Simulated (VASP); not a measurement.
# Which native defect does SiNi3 form most easily?

Aim: formation energies of the vacancies and antisites of SiNi3, in the two limits of its composition. The start is a cell from a database of measured crystal structures.

Method: PBE, spin-polarised from a ferromagnetic start; plane waves and PAW (Ni, Si), in the first sound run; inputs show where later runs differ, in VASP 6.6.1.

Most raw output is cut from this account.

The database entry behind the starting cell differs from later determinations by our own check (an axis about 0.9 % long against later determinations), so it need not match the best structure at ambient conditions.

## Step 1: The host crystal

Symmetry: Pm-3m, No. 221, cubic system. The conventional cell has a = 3.542 Å, b = 3.542 Å, c = 3.542 Å, α = 90.00°, β = 90.00°, γ = 90.00°. Ni has 8 Ni at 2.50 Å and 4 Si at 2.50 Å nearest. Si has 12 Ni at 2.50 Å nearest. Farther neighbours are not listed.

Coordinates:

```cif
data_structure
_symmetry_space_group_name_H-M 'Pm-3m'
_symmetry_Int_Tables_number 221
_cell_length_a 3.5420
_cell_length_b 3.5420
_cell_length_c 3.5420
_cell_angle_alpha 90.000
_cell_angle_beta 90.000
_cell_angle_gamma 90.000
_cell_volume 44.44
loop_
_atom_site_label
_atom_site_type_symbol
_atom_site_symmetry_multiplicity
_atom_site_Wyckoff_symbol
_atom_site_fract_x
_atom_site_fract_y
_atom_site_fract_z
_atom_site_occupancy
Ni1 Ni 3 c 0.50000 0.50000 0.00000 1
Si1 Si 1 a 0.00000 0.00000 0.00000 1
```

## Step 2: Relaxing the host crystal

First cell and atoms are relaxed at a raised cutoff, so that later runs start from this functional's own cell.

File INCAR:

```
SYSTEM = SiNi3
PREC = Accurate
ENCUT = 360
EDIFF = 1E-06
NELM = 120
ISMEAR = 1
SIGMA = 0.15
LREAL = .FALSE.
ALGO = Normal
GGA = PE
NBANDS = 27
ISPIN = 2
MAGMOM = 1 1 1 0
LASPH = .TRUE.
LMAXMIX = 4
LORBIT = 11
LWAVE = .FALSE.
LCHARG = .FALSE.
KPAR = 8
IBRION = 2
NSW = 40
ISIF = 3
EDIFFG = -0.02
POTIM = 0.4
```

File POSCAR:

```
SiNi3
1.0
    3.5420000000      0.0000000000      0.0000000000
    0.0000000000      3.5420000000      0.0000000000
    0.0000000000      0.0000000000      3.5420000000
Ni Si
3 1
Direct
    0.5000000000      0.5000000000      0.0000000000
    0.5000000000      0.0000000000      0.5000000000
    0.0000000000      0.5000000000      0.5000000000
    0.0000000000      0.0000000000      0.0000000000
```

File KPOINTS:

```
Automatic mesh
0
Gamma
7 7 7
0 0 0
```

PAW data sets: Ni and Si (PBE family, release 64).

Started as:

```
> mpirun -np 8 vasp_std
```

Run time: 19 s. Hardware: 8 MPI ranks of Intel Xeon Platinum 8375C at 2.90GHz (Ice Lake), shared host; peak memory 1.4 GiB; 2.5 min of CPU time.

The moments of the start collapse, so the state is non-magnetic; other starts or orders were not tried. The k-mesh is coarse for a metal. The run keeps the 48 symmetry operations of its start, so it cannot find a distortion of lower symmetry.

Relaxation path:

```
step  energy less that of the first step (eV)  largest force (eV/Å)  pressure (GPa)  volume (Å³)
   1                                   0.0000                0.0000           -6.47        44.44
   2                                  -0.0196                0.0000            4.27        42.17
   3                                  -0.0303                0.0000            0.03        42.99
```

```
conventional cell, symmetrised  before  after  change
                         a (Å)   3.542  3.503  -1.1 %
                         b (Å)   3.542  3.503  -1.1 %
                         c (Å)   3.542  3.503  -1.1 %
              volume (Å³/atom)   11.11  10.75  -3.3 %
```

Final coordinates:

```xyz
4
Lattice="3.5031 0.0000 0.0000 0.0000 3.5031 0.0000 0.0000 0.0000 3.5031" Properties=species:S:1:pos:R:3 pbc="T T T"
Ni    1.7515    1.7515    0.0000
Ni    1.7515    0.0000    1.7515
Ni    0.0000    1.7515    1.7515
Si    0.0000    0.0000    0.0000
```

Numbers from this step:

```yaml
electronic_cycles: 33
electrons: 34
free_energy_toten: -23.70 eV
energy_at_zero_smearing: -23.70 eV
fermi_energy: 10.68 eV
metallic: yes
```

The spin moment in the PAW sphere vanishes on all atoms.

The run ended after 3 ionic steps, 0.030 eV below its first step, once forces and stress met EDIFFG = -0.02.

## Step 3: The supercell without the defect

System of this step: SiNi3. It takes space group Pm-3m (No. 221, cubic). The conventional cell has a = 3.503 Å, b = 3.503 Å, c = 3.503 Å, α = 90.00°, β = 90.00°, γ = 90.00°. Nearest to Ni lie 4 Si at 2.48 Å and 8 Ni at 2.48 Å. Nearest to Si lie 12 Ni at 2.48 Å. Farther neighbours are not listed.

The same cell, mesh and cutoff without the defect give the energy to subtract and, in a gapped host, the band edges to count from, so that most errors cancel.

File INCAR:

```
SYSTEM = SiNi3
PREC = Normal
ENCUT = 300
EDIFF = 1E-05
NELM = 120
ISMEAR = 1
SIGMA = 0.2
LREAL = Auto
ALGO = Fast
GGA = PE
NBANDS = 160
ISPIN = 2
MAGMOM = 1 1 1 1 1 1 1 1 1 1 1 1 1 1 1 1 1 1 1 1 1 1 1 1 0 0 0 0 0 0 0 0
LASPH = .TRUE.
LMAXMIX = 4
LORBIT = 11
LWAVE = .FALSE.
LCHARG = .FALSE.
KPAR = 4
NCORE = 2
```

File POSCAR:

```
SiNi3
1.0
    7.0061870298      0.0000000000      0.0000000000
    0.0000000000      7.0061870298      0.0000000000
    0.0000000000      0.0000000000      7.0061870298
Ni Si
24 8
Direct
    0.2500000000      0.2500000000      0.0000000000
    0.2500000000      0.2500000000      0.5000000000
    0.2500000000      0.7500000000      0.0000000000
    0.2500000000      0.7500000000      0.5000000000
    0.7500000000      0.2500000000      0.0000000000
    0.7500000000      0.2500000000      0.5000000000
    0.7500000000      0.7500000000      0.0000000000
    0.7500000000      0.7500000000      0.5000000000
    0.2500000000      0.0000000000      0.2500000000
    0.2500000000      0.0000000000      0.7500000000
    0.2500000000      0.5000000000      0.2500000000
    0.2500000000      0.5000000000      0.7500000000
    0.7500000000      0.0000000000      0.2500000000
    0.7500000000      0.0000000000      0.7500000000
    0.7500000000      0.5000000000      0.2500000000
    0.7500000000      0.5000000000      0.7500000000
    0.0000000000      0.2500000000      0.2500000000
    0.0000000000      0.2500000000      0.7500000000
    0.0000000000      0.7500000000      0.2500000000
    0.0000000000      0.7500000000      0.7500000000
    0.5000000000      0.2500000000      0.2500000000
    0.5000000000      0.2500000000      0.7500000000
    0.5000000000      0.7500000000      0.2500000000
    0.5000000000      0.7500000000      0.7500000000
    0.0000000000      0.0000000000      0.0000000000
    0.0000000000      0.0000000000      0.5000000000
    0.0000000000      0.5000000000      0.0000000000
    0.0000000000      0.5000000000      0.5000000000
    0.5000000000      0.0000000000      0.0000000000
    0.5000000000      0.0000000000      0.5000000000
    0.5000000000      0.5000000000      0.0000000000
    0.5000000000      0.5000000000      0.5000000000
```

File KPOINTS:

```
Automatic mesh
0
Monkhorst-Pack
3 3 3
0 0 0
```

Started as:

```
> mpirun -np 8 vasp_std
```

It took 44 s on 8 MPI ranks; peak memory 1.8 GiB; 5.7 min of CPU time.

This step gave:

- electronic cycles: 15
- electrons: 272
- free energy (TOTEN): -189.5975 eV
- energy at zero smearing: -189.6200 eV
- Fermi energy: 10.71 eV
- moment of the cell, from the last line of the log: 0.0058 μB

The spin moment in the PAW sphere vanishes on all atoms.

The host is treated as a metal, as its relaxation found a gap under 0.3 eV or none, and only the neutral defect is run.

## Step 4: Reference Ni

This step: PBE, spin-polarised from a ferromagnetic start (one magnetic atom a cell); plane waves and PAW (Ni) (VASP 6.6.1).

System of this step: Ni. The structure is cubic, space group Fm-3m (No. 225). The conventional cell has a = 3.520 Å, b = 3.520 Å, c = 3.520 Å, α = 90.00°, β = 90.00°, γ = 90.00°. Nearest to Ni lie 12 Ni at 2.49 Å.

The reference for Ni is its crystal, relaxed at the cutoff of the large cell.

File INCAR:

```
SYSTEM = Ni
PREC = Normal
ENCUT = 300
EDIFF = 1E-05
NELM = 120
ISMEAR = 1
SIGMA = 0.1
LREAL = Auto
ALGO = Fast
GGA = PE
NBANDS = 12
ISPIN = 2
MAGMOM = 0.7
LASPH = .TRUE.
LMAXMIX = 4
LORBIT = 11
LWAVE = .FALSE.
LCHARG = .FALSE.
KPAR = 8
IBRION = 2
NSW = 25
ISIF = 3
EDIFFG = -0.02
POTIM = 0.4
```

File POSCAR:

```
Ni
1.0
    0.0000000000      1.7600000000      1.7600000000
    1.7600000000      0.0000000000      1.7600000000
    1.7600000000      1.7600000000      0.0000000000
Ni
1
Direct
    0.0000000000      0.0000000000      0.0000000000
```

File KPOINTS:

```
Automatic mesh
0
Gamma
13 13 13
0 0 0
```

The projector-augmented-wave data sets are Ni (PBE family, release 64).

Started as:

```
> mpirun -np 8 vasp_std
```

The job ended after 8 s (8 MPI ranks; peak memory 0.85 GiB; 57 s of CPU time).

The cell holds one magnetic atom, so no antiferromagnetic order fits into it.

The steps of the relaxation:

```
step  energy less that of the first step (eV)  largest force (eV/Å)  pressure (GPa)  volume (Å³)
   1                                   0.0000                0.0000           -2.38        10.90
   2                                   0.0014                0.0000            2.27        10.70
   3                                   0.0001                0.0000            0.79        10.80
   4                                   0.0000                0.0000            0.20        10.82
```

```
conventional cell, symmetrised  before  after  change
                         a (Å)   3.520  3.511  -0.2 %
                         b (Å)   3.520  3.511  -0.2 %
                         c (Å)   3.520  3.511  -0.2 %
              volume (Å³/atom)   10.90  10.82  -0.7 %
```

Final coordinates:

```
Ni
1.0
     0.00000    1.75574    1.75574
     1.75574    0.00000    1.75574
     1.75574    1.75574    0.00000
Ni
1
Direct
  0.00000 0.00000 0.00000
```

Numbers from this step:

```yaml
electronic_cycles: 29
electrons: 10
free_energy_toten: -5.483 eV
fermi_energy: 9.472 eV
moment_of_the_cell_from_the_last_line_of_the_log: 0.627 μB
```

Spin moment in the PAW sphere by atom:

```
atom  spin moment in the PAW sphere (μB)
 Ni1                               0.639
```

The run ended after 4 ionic steps, 0.000 eV below its first step, once forces and stress met EDIFFG = -0.02.

Energy at zero smearing: -5.48348 eV.

## Step 5: Reference Si

This step: PBE; plane waves and PAW (Si) (VASP 6.6.1).

System of this step: Si. The structure is cubic, space group Fd-3m (No. 227). The conventional cell has a = 5.430 Å, b = 5.430 Å, c = 5.430 Å, α = 90.00°, β = 90.00°, γ = 90.00°. Nearest to Si lie 4 Si at 2.35 Å.

The reference for Si is its crystal, relaxed at the cutoff of the large cell.

File INCAR:

```
SYSTEM = Si
PREC = Normal
ENCUT = 300
EDIFF = 1E-05
NELM = 120
ISMEAR = 0
SIGMA = 0.1
LREAL = Auto
ALGO = Fast
GGA = PE
NBANDS = 10
LORBIT = 11
LWAVE = .FALSE.
LCHARG = .FALSE.
KPAR = 8
IBRION = 2
NSW = 25
ISIF = 3
EDIFFG = -0.02
POTIM = 0.4
```

File POSCAR:

```
Si
1.0
    0.0000000000      2.7150000000      2.7150000000
    2.7150000000      0.0000000000      2.7150000000
    2.7150000000      2.7150000000      0.0000000000
Si
2
Direct
    0.0000000000      0.0000000000      0.0000000000
    0.2500000000      0.2500000000      0.2500000000
```

File KPOINTS:

```
Automatic mesh
0
Gamma
9 9 9
0 0 0
```

Potentials, in the order of the species: Si (PBE family, release 64).

Started as:

```
> mpirun -np 8 vasp_std
```

Elapsed: 2.2 s, on 8 MPI ranks; peak memory 0.83 GiB.

The gap is read on the k-mesh alone, so it is an upper bound where the band edges lie off the mesh.

Relaxation path:

```
step  energy less that of the first step (eV)  largest force (eV/Å)  pressure (GPa)  volume (Å³)
   1                                   0.0000                0.0000            1.80        40.03
   2                                  -0.0036                0.0000           -0.64        41.08
   3                                  -0.0042                0.0000            0.00        40.79
```

```
conventional cell, symmetrised  before  after  change
                         a (Å)   5.430  5.464  +0.6 %
                         b (Å)   5.430  5.464  +0.6 %
                         c (Å)   5.430  5.464  +0.6 %
              volume (Å³/atom)   20.01  20.39  +1.9 %
```

The relaxed structure:

```xyz
2
Lattice="0.0000 2.7321 2.7321 2.7321 0.0000 2.7321 2.7321 2.7321 0.0000" Properties=species:S:1:pos:R:3 pbc="T T T"
Si    0.0000    0.0000    0.0000
Si    1.3660    1.3660    1.3660
```

Numbers from this step:

| Quantity | Value |
| --- | --- |
| electronic cycles | 20 |
| electrons | 8 |
| free energy (TOTEN) | -10.84 eV |
| Fermi energy | 5.950 eV |
| metallic | no |
| gap on the k-mesh | 0.6199 eV |
| least direct gap on the k-mesh | 2.560 eV |

The run ended after 3 ionic steps, 0.004 eV below its first step, once forces and stress met EDIFFG = -0.02.

Energy at zero smearing: -10.84425 eV.

## Step 6: Relaxing the defect, 31 atoms, defect Ni vacancy

This step: PBE, spin-polarised from a ferromagnetic start; plane waves and PAW (Ni, Si) (VASP 6.6.1).

System of this step: Si8Ni23. The cell holds 31 atoms: 23 Ni and 8 Si. Its edges and angles: a = 7.006 Å, b = 7.006 Å, c = 7.006 Å, α = 90.0°, β = 90.0°, γ = 90.0°. It derives from SiNi3. Nearest the centre at fractional (0.250, 0.250, 0.000): Ni11 at 2.48 Å, Ni9 at 2.48 Å, Ni21 at 2.48 Å, Ni17 at 2.48 Å, Ni16 at 2.48 Å, Si24 at 2.48 Å, Ni8 at 2.48 Å, Ni10 at 2.48 Å.

The host is treated as a metal, since its gap is under 0.3 eV or closed. The run keeps 16 symmetry operations, which cuts the number of k-points but bars distortions that break them. The atoms relax at the host's fixed cell.

File INCAR:

```
SYSTEM = Si8Ni23
PREC = Normal
ENCUT = 300
EDIFF = 1E-05
NELM = 120
ISMEAR = 1
SIGMA = 0.2
LREAL = Auto
ALGO = Fast
GGA = PE
NBANDS = 152
ISPIN = 2
MAGMOM = 1 1 1 1 1 1 1 1 1 1 1 1 1 1 1 1 1 1 1 1 1 1 1 0 0 0 0 0 0 0 0
LASPH = .TRUE.
LMAXMIX = 4
LORBIT = 11
LWAVE = .FALSE.
LCHARG = .TRUE.
KPAR = 4
NCORE = 2
IBRION = 2
NSW = 50
ISIF = 2
EDIFFG = -0.03
POTIM = 0.4
MAXMIX = 40
ISYM = 2
```

File POSCAR:

```
Si8Ni23
1.0
    7.0061870298      0.0000000000      0.0000000000
    0.0000000000      7.0061870298      0.0000000000
    0.0000000000      0.0000000000      7.0061870298
Ni Si
23 8
Direct
    0.2500000000      0.2500000000      0.5000000000
    0.2500000000      0.7500000000      0.0000000000
    0.2500000000      0.7500000000      0.5000000000
    0.7500000000      0.2500000000      0.0000000000
    0.7500000000      0.2500000000      0.5000000000
    0.7500000000      0.7500000000      0.0000000000
    0.7500000000      0.7500000000      0.5000000000
    0.2500000000      0.0000000000      0.2500000000
    0.2500000000      0.0000000000      0.7500000000
    0.2500000000      0.5000000000      0.2500000000
    0.2500000000      0.5000000000      0.7500000000
    0.7500000000      0.0000000000      0.2500000000
    0.7500000000      0.0000000000      0.7500000000
    0.7500000000      0.5000000000      0.2500000000
    0.7500000000      0.5000000000      0.7500000000
    0.0000000000      0.2500000000      0.2500000000
    0.0000000000      0.2500000000      0.7500000000
    0.0000000000      0.7500000000      0.2500000000
    0.0000000000      0.7500000000      0.7500000000
    0.5000000000      0.2500000000      0.2500000000
    0.5000000000      0.2500000000      0.7500000000
    0.5000000000      0.7500000000      0.2500000000
    0.5000000000      0.7500000000      0.7500000000
    0.0000000000      0.0000000000      0.0000000000
    0.0000000000      0.0000000000      0.5000000000
    0.0000000000      0.5000000000      0.0000000000
    0.0000000000      0.5000000000      0.5000000000
    0.5000000000      0.0000000000      0.0000000000
    0.5000000000      0.0000000000      0.5000000000
    0.5000000000      0.5000000000      0.0000000000
    0.5000000000      0.5000000000      0.5000000000
```

File KPOINTS:

```
Automatic mesh
0
Monkhorst-Pack
3 3 3
0 0 0
```

PAW data sets: Ni and Si (PBE family, release 64).

Started as:

```
> mpirun -np 8 vasp_std
```

The job ended after 4.2 min (8 MPI ranks; peak memory 2.2 GiB; 33 min of CPU time).

The run keeps the 16 symmetry operations of its start, so it cannot find a distortion of lower symmetry.

Step by step:

```
step  energy less that of the first step (eV)  largest force (eV/Å)
   1                                   0.0000                0.4428
   2                                  -0.0546                0.2842
   3                                  -0.0906                0.1256
   4                                  -0.0926                0.1299
   5                                  -0.0986                0.0442
   6                                  -0.0989                0.0488
   7                                  -0.0986                0.0541
   8                                  -0.0989                0.0499
   9                                  -0.0989                0.0519
  10                                  -0.0989                0.0504
  11                                  -0.0998                0.0360
  12                                  -0.1004                0.0155
```

The atoms that moved most (Å):

```
atom      dx      dy      dz  length
Ni11   0.000  -0.021   0.049   0.054
Ni10   0.000  -0.021  -0.049   0.054
Ni21  -0.021   0.000   0.049   0.054
Ni20  -0.021   0.000  -0.049   0.054
Ni16   0.021   0.000  -0.049   0.054
Ni17   0.021   0.000   0.049   0.054
 Ni8   0.000   0.021  -0.049   0.054
 Ni9   0.000   0.021   0.049   0.054
```

Final coordinates:

```xyz
31
Lattice="7.0062 0.0000 0.0000 0.0000 7.0062 0.0000 0.0000 0.0000 7.0062" Properties=species:S:1:pos:R:3 pbc="T T T"
Ni    1.7515    1.7515    3.5031
Ni    1.7515    5.2546    0.0000
Ni    1.7515    5.2546    3.5031
Ni    5.2546    1.7515    0.0000
Ni    5.2546    1.7515    3.5031
Ni    5.2546    5.2546    0.0000
Ni    5.2546    5.2546    3.5031
Ni    1.7515    0.0214    1.7024
Ni    1.7515    0.0214    5.3038
Ni    1.7515    3.4817    1.7024
Ni    1.7515    3.4817    5.3038
Ni    5.2546    0.0039    1.7557
Ni    5.2546    0.0039    5.2505
Ni    5.2546    3.4992    1.7557
Ni    5.2546    3.4992    5.2505
Ni    0.0214    1.7515    1.7024
Ni    0.0214    1.7515    5.3038
Ni    0.0039    5.2546    1.7557
Ni    0.0039    5.2546    5.2505
Ni    3.4817    1.7515    1.7024
Ni    3.4817    1.7515    5.3038
Ni    3.4992    5.2546    1.7557
Ni    3.4992    5.2546    5.2505
Si    0.0077    0.0077    0.0000
Si    0.0121    0.0121    3.5031
Si    0.0077    3.4954    0.0000
Si    0.0121    3.4910    3.5031
Si    3.4954    0.0077    0.0000
Si    3.4910    0.0121    3.5031
Si    3.4954    3.4954    0.0000
Si    3.4910    3.4910    3.5031
```

Numbers from this step:

```
electronic cycles                                 : 72
electrons                                         : 262
free energy (TOTEN)                               : -182.6065 eV
energy at zero smearing                           : -182.6283 eV
Fermi energy                                      : 10.23 eV
moment of the cell, from the last line of the log : 0 μB
metallic                                          : yes
```

The spin moment in the PAW sphere vanishes on all atoms.

Valence density in the ab plane at fractional z = 0.000, through the centre, with atoms of Ni and Si within 0.45 Å of it. It is the smooth field of the valence electrons, not physical close to the nuclei.

Values in e/Å³, 11 rows by 16 columns, each cell a mean:
```
 0  0  0  0  0  0  0  0  0  0  0  0  0  0  0  0
 0  0  0  2  2  1  0  0  0  0  0  2  2  1  0  0
 0  0  1  7 10  3  0  0  0  0  1  7 10  3  0  0
 0  0  1  3  4  1  0  0  0  0  1  3  4  1  0  0
 0  0  0  0  0  0  0  0  0  0  0  0  0  0  0  0
 0  0  0  0  0  0  0  0  0  0  0  0  0  0  0  0
 0  0  0  0  0  0  0  0  0  0  0  0  0  0  0  0
 0  0  0  0  0  0  0  0  0  0  1  5  7  2  0  0
 0  0  0  0  0  0  0  0  0  0  1  6  9  3  0  0
 0  0  0  0  0  0  0  0  0  0  0  1  1  0  0  0
 0  0  0  0  0  0  0  0  0  0  0  0  0  0  0  0
```
Columns run along a (7.0 Å), rows up along b (7.0 Å). Atoms in or near the plane, at fractional coordinates: Ni at (0.25, 0.75), Ni at (0.75, 0.25), Ni at (0.75, 0.75), Si at (0.00, 0.00), Si at (0.00, 0.50), Si at (0.50, 0.00), Si at (0.50, 0.50).

The run ended after 12 ionic steps, 0.100 eV below its first step, once the forces on the free atoms met EDIFFG = -0.03.

The 12 first neighbours (Ni and Si) lie 2.48 Å from the site in the perfect crystal and 2.44 Å on average after the relaxation (-1.5 %).

## Step 7: Energies of this defect, 31 atoms, defect vacancy, element Ni

This step: point defect, PBE; plane waves and PAW (VASP 6.6.1).

Derived from the runs above.

This step gave:

- formation energy of the neutral defect: 1.508 eV
- host formation enthalpy: -0.4575 eV/atom

Formation energy:

```
formation energy (eV)  largest move (Å)
                1.508           0.05358
```

The formation energy is the energy of the relaxed defect cell less that of the perfect cell, with each removed atom booked to its reference and each added atom taken from it.

References, in eV an atom: Ni -5.483 (crystal Fm-3m) and Si -5.422 (crystal Fd-3m). They were run at the supercell's cutoff and functional, without U, and count each element from its own phase.

[end of part 1 of 2]

[Lines on the potential files, build, host, timing and source positions are cut from VASP's logs without a mark.]

[Logs are printed without paths, hosts, clocks, repeated set-up lines and the standing remarks that a program may print on its own settings, such as how far it seeks lower states.]

[Hosts, paths, dates, database ids (printed as entryN), source tags and the programs' standing remarks are cut or masked in the printed files.]

[Runs that stopped without an error message from VASP are left out.]

[In band tables of VASP the shares of atoms and orbitals are scaled to a sum of 1 inside the atoms' spheres.]
